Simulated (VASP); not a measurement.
**Core-hole spectrum of TiS**

Wanted: the near-edge structure of TiS. The cell has space group P-6m2, a computed entry that need not be the common form of this compound. The start is a computed cell from the Materials Project.

Method: LDA, no spin polarisation; plane waves and PAW (Ti_sv, Ti_sv, S), in the first sound run; inputs show where later runs differ, in VASP 6.6.1.

Report form: the programs' logs are mostly left out.

### Step 1. Set-up

Symmetry: P-6m2, No. 187, hexagonal system. Conventional cell: a = 3.267 Å, b = 3.267 Å, c = 3.217 Å, α = 90.00°, β = 90.00°, γ = 120.00°. Nearest to Ti lie 6 S at 2.48 Å. Nearest to S lie 6 Ti at 2.48 Å. Farther neighbours and most contacts between anions are not listed.

### Step 2. Supercell without a hole

The cell without a hole gives, with ICORELEVEL = 1, the Kohn-Sham core levels of the initial state. It is a supercell, which puts a hole 5.7 Å from its nearest image.

File INCAR:

```
SYSTEM = TiS
PREC = Accurate
ENCUT = 400
EDIFF = 1E-05
NELM = 100
ISMEAR = 0
SIGMA = 0.05
LREAL = .FALSE.
ALGO = Normal
GGA = CA
NBANDS = 66
LASPH = .TRUE.
LWAVE = .FALSE.
LCHARG = .FALSE.
KPAR = 4
NCORE = 2
ICORELEVEL = 1
```

File POSCAR:

```
TiS
1.0
    4.9007561722      2.8294528953      0.0000000000
    0.0000000001     -5.6589057906      0.0000000000
    0.0000000000      0.0000000000     -6.4341242200
Ti Ti S
1 5 6
Direct
    0.6666666667      0.6666666667      0.5000000000
    0.6666666667      0.6666666667      0.0000000000
    0.3333333334      0.0000000000      0.5000000000
    0.3333333334      0.0000000000      0.0000000000
    0.0000000000      0.3333333334      0.5000000000
    0.0000000000      0.3333333334      0.0000000000
    0.3333333333      0.6666666667      0.2500000000
    0.3333333333      0.6666666667      0.7500000000
    0.0000000000      0.0000000000      0.2500000000
    0.0000000000      0.0000000000      0.7500000000
    0.6666666667      0.3333333333      0.2500000000
    0.6666666667      0.3333333333      0.7500000000
```

File KPOINTS:

```
Automatic mesh
0
Gamma
4 4 3
0 0 0
```

Potentials, in the order of the species: Ti_sv, Ti_sv and S (PBE family, release 64).

On the command line:

```sh
mpirun -np 8 vasp_std
```

The job ended after 28 s (8 MPI ranks of Intel Xeon Platinum 8175M at 2.50GHz (Skylake/Cascade Lake), shared host; peak memory 1.4 GiB; 2.9 min of CPU time).

This run has no spin polarisation, although Ti can carry a moment. The k-mesh is coarse for a metal. These are scalar-relativistic Kohn-Sham levels of the ground state, with no core hole, so they are not binding energies. The PAW data sets were made with PBE, though LDA sets exist; this is a small mismatch.

Numbers from this step:

```yaml
free_energy_toten: -99.7221 eV
energy_at_zero_smearing: -99.7205 eV
fermi_energy: 9.528 eV
pressure: -8.651 GPa
```

The two shallowest core shells; atoms whose shallowest level rounds to another's at 0.01 eV are left out. Core levels, by row:

| atom | shell | level below the Fermi level (eV) |
| --- | --- | --- |
| Ti1 | 2s | 531.8 |
| Ti1 | 2p | 439.1 |
| S7 | 2s | 206.4 |
| S7 | 2p | 151.2 |

### Step 3. L2,3 edge, Wyckoff site Ti e, full hole, excited electron kept

This step: supercell core-hole method, LDA, full hole, excited electron kept, no spin polarisation; plane waves and PAW (Ti_sv, Ti_sv, S) (VASP 6.6.1).

One core electron of the first atom, a species of its own in POSCAR, is moved to the lowest empty state, so the cell stays neutral. NBANDS covers the range above the edge.

File INCAR:

```
SYSTEM = TiS
PREC = Accurate
ENCUT = 400
EDIFF = 1E-06
NELM = 100
ISMEAR = 0
SIGMA = 0.05
LREAL = .FALSE.
ALGO = Normal
GGA = CA
NBANDS = 160
LASPH = .TRUE.
LWAVE = .FALSE.
LCHARG = .FALSE.
KPAR = 4
ICORELEVEL = 2
CLNT = 1
CLN = 2
CLL = 1
CLZ = 1
CH_LSPEC = .TRUE.
CH_NEDOS = 1500
CH_SIGMA = 0.5
```

POSCAR is that of step 2.

KPOINTS is that of step 2.

On the command line:

```sh
mpirun -np 8 vasp_std
```

It took 82 s on 8 MPI ranks; peak memory 1.8 GiB.

Numbers from this step:

```
free energy (TOTEN)     : -356.2465 eV
energy at zero smearing : -356.2420 eV
pressure                : -11.04 GPa
```

The imaginary dielectric function times 10^5 has structure finer than the step of the table below, so its rows give means over 2 eV, whole bins alone (the curve runs from 446 to 491 eV). Peaks (eV: height): xx 451.1: 743; zz 451.0: 830.

Smoothed further by a Gaussian, to a width of roughly 1 to 1.2 eV in all; heights scale with one over the cell volume; the energy axis is the program's own, and the fall at its high end is where NBANDS ends. Table of imaginary dielectric function times 10^5 by photon energy; means over each step:

| photon energy (eV) | xx | zz |
| --- | --- | --- |
| 448 | 1.17 | 1.20 |
| 450 | 348 | 391 |
| 452 | 466 | 486 |
| 454 | 69.4 | 70.4 |
| 456 | 52.1 | 28.6 |
| 458 | 63.4 | 58.3 |
| 460 | 48.0 | 59.1 |
| 462 | 34.6 | 33.4 |
| 464 | 35.8 | 34.2 |
| 466 | 26.2 | 29.4 |
| 468 | 32.4 | 26.2 |
| 470 | 44.2 | 40.5 |
| 472 | 29.7 | 29.4 |
| 474 | 29.3 | 28.9 |
| 476 | 29.1 | 35.5 |
| 478 | 25.3 | 21.6 |
| 480 | 1.35 | 1.73 |
| 482 | 0 | 0 |

The smoothed xx curve reaches a tenth of its top at about 449 eV.

### Step 4. L2,3 edge, Wyckoff site Ti e, no hole

This step: supercell core-hole method, LDA, no hole, no spin polarisation; plane waves and PAW (Ti_sv, Ti_sv, S) (VASP 6.6.1).

With CLZ = 0 the final states feel no hole, which shows what the hole does. NBANDS covers the range above the edge.

INCAR: that of step 3 with these lines changed.

```diff
@@ -19,3 +19,3 @@
 CLL = 1
-CLZ = 1
+CLZ = 0
 CH_LSPEC = .TRUE.
```

POSCAR is that of step 3.

KPOINTS is that of step 3.

On the command line:

```sh
mpirun -np 8 vasp_std
```

Wall time 55 s (8 MPI ranks); peak memory 1.7 GiB.

Numbers from this step:

```yaml
free_energy_toten: -99.7221 eV
energy_at_zero_smearing: -99.7205 eV
pressure: -8.688 GPa
```

Smoothed further by a Gaussian, to a width of roughly 1 to 1.2 eV in all; heights scale with one over the cell volume; the energy axis is the program's own, and the fall at its high end is where NBANDS ends. Imaginary dielectric function times 10^5 against photon energy; read off at these points:

| photon energy (eV) | xx | zz |
| --- | --- | --- |
| 448.0 | 0.00125 | 7.4e-4 |
| 449.0 | 1.41 | 0.916 |
| 450.0 | 68.5 | 55.4 |
| 451.0 | 314 | 311 |
| 452.0 | 637 | 683 |
| 452.2 | 659 | 707 |
| 453.0 | 449 | 479 |
| 454.0 | 169 | 206 |
| 455.0 | 54.2 | 39.4 |
| 456.0 | 60.8 | 27.5 |
| 457.0 | 86.5 | 66.2 |
| 458.0 | 92.2 | 75.1 |
| 459.0 | 62.5 | 66.8 |
| 460.0 | 70.8 | 93.1 |
| 461.0 | 47.9 | 53.6 |
| 462.0 | 40.0 | 38.8 |
| 463.0 | 47.7 | 44.4 |
| 464.0 | 48.9 | 42.9 |
| 465.0 | 34.6 | 41.2 |
| 466.0 | 32.2 | 36.8 |
| 467.0 | 30.6 | 33.7 |
| 468.0 | 28.9 | 24.8 |
| 469.0 | 55.6 | 39.9 |
| 470.0 | 52.5 | 46.7 |
| 471.0 | 47.4 | 51.1 |
| 472.0 | 36.2 | 35.0 |
| 473.0 | 31.6 | 30.1 |
| 474.0 | 39.5 | 35.6 |
| 475.0 | 26.4 | 32.3 |
| 476.0 | 31.0 | 39.8 |
| 477.0 | 43.4 | 47.8 |
| 478.0 | 34.2 | 26.4 |
| 479.0 | 8.66 | 6.96 |
| 480.0 | 0.830 | 1.34 |
| 481.0 | 0.00652 | 0.0124 |

The smoothed xx curve reaches a tenth of its top at about 450 eV.

### Step 5. Summary

This step: supercell core-hole method, LDA; plane waves and PAW (VASP 6.6.1).

This step runs nothing: it gathers the runs above.

Core-hole runs:

| site | hole | cost (core minutes) |
| --- | --- | --- |
| Ti e | full hole, excited electron kept | 10.93 |
| Ti e | no hole | 7.33 |

### Step 6. Outcome

- L2,3 edge of Ti e, full hole, excited electron kept: xx reaches a tenth of its top at 449.46 eV on the program's axis; share within the next 5 eV of the next 20 eV: 73 %
- L2,3 edge of Ti e, no hole: xx reaches a tenth of its top at 449.99 eV on the program's axis; share within the next 5 eV of the next 20 eV: 67 %

**Reading.** The Ti L2,3 edge, for light polarised along x, reaches a tenth of its top at 449.46 eV on the program's axis. That mark passes over any weaker pre-edge, and only dipole transitions enter. The electron from the core stays in the cell and fills some of the lowest empty states. Whether the program still counts those as final states wasn't checked, so features at and just under the onset are in doubt. Share of the first 20 eV of absorption, for light polarised along x, that lies within 5 eV of each run's own onset: 67 % with no hole and 73 % with full hole, excited electron kept. The hole draws weight to the edge. One site of the element was run (Wyckoff letter e). With 12 atoms and a 4×4×3 mesh the peak shapes still carry the imprint of the mesh, and the holes are close enough to feel one another. The fall at the high end is where NBANDS ends. The method knows neither the spin-orbit splitting of the core shell nor multiplets, so the measured edge has more structure. The other core electrons stay frozen, so neither the program's energy axis nor the change of TOTEN is an excitation energy; spectra are aligned at the onset when set beside measurement. The given cell is kept, although it stands at -8.7 GPa at LDA and ENCUT = 400 eV, which holds the mismatch of the given cell with this functional, any error of the entry itself and any basis-set error. Not tabulated here, as repeats of values shown or as unfit to read for their mesh, reference level or band range: core levels (L2,3 edge).

[Lines on the potential files, build, host, timing and source positions are cut from VASP's logs without a mark.]

[Logs are printed without paths, hosts, clocks, repeated set-up lines and the standing remarks that a program may print on its own settings, such as how far it seeks lower states.]

[Hosts, paths, dates, database ids (printed as entryN), source tags and the programs' standing remarks are cut or masked in the printed files.]
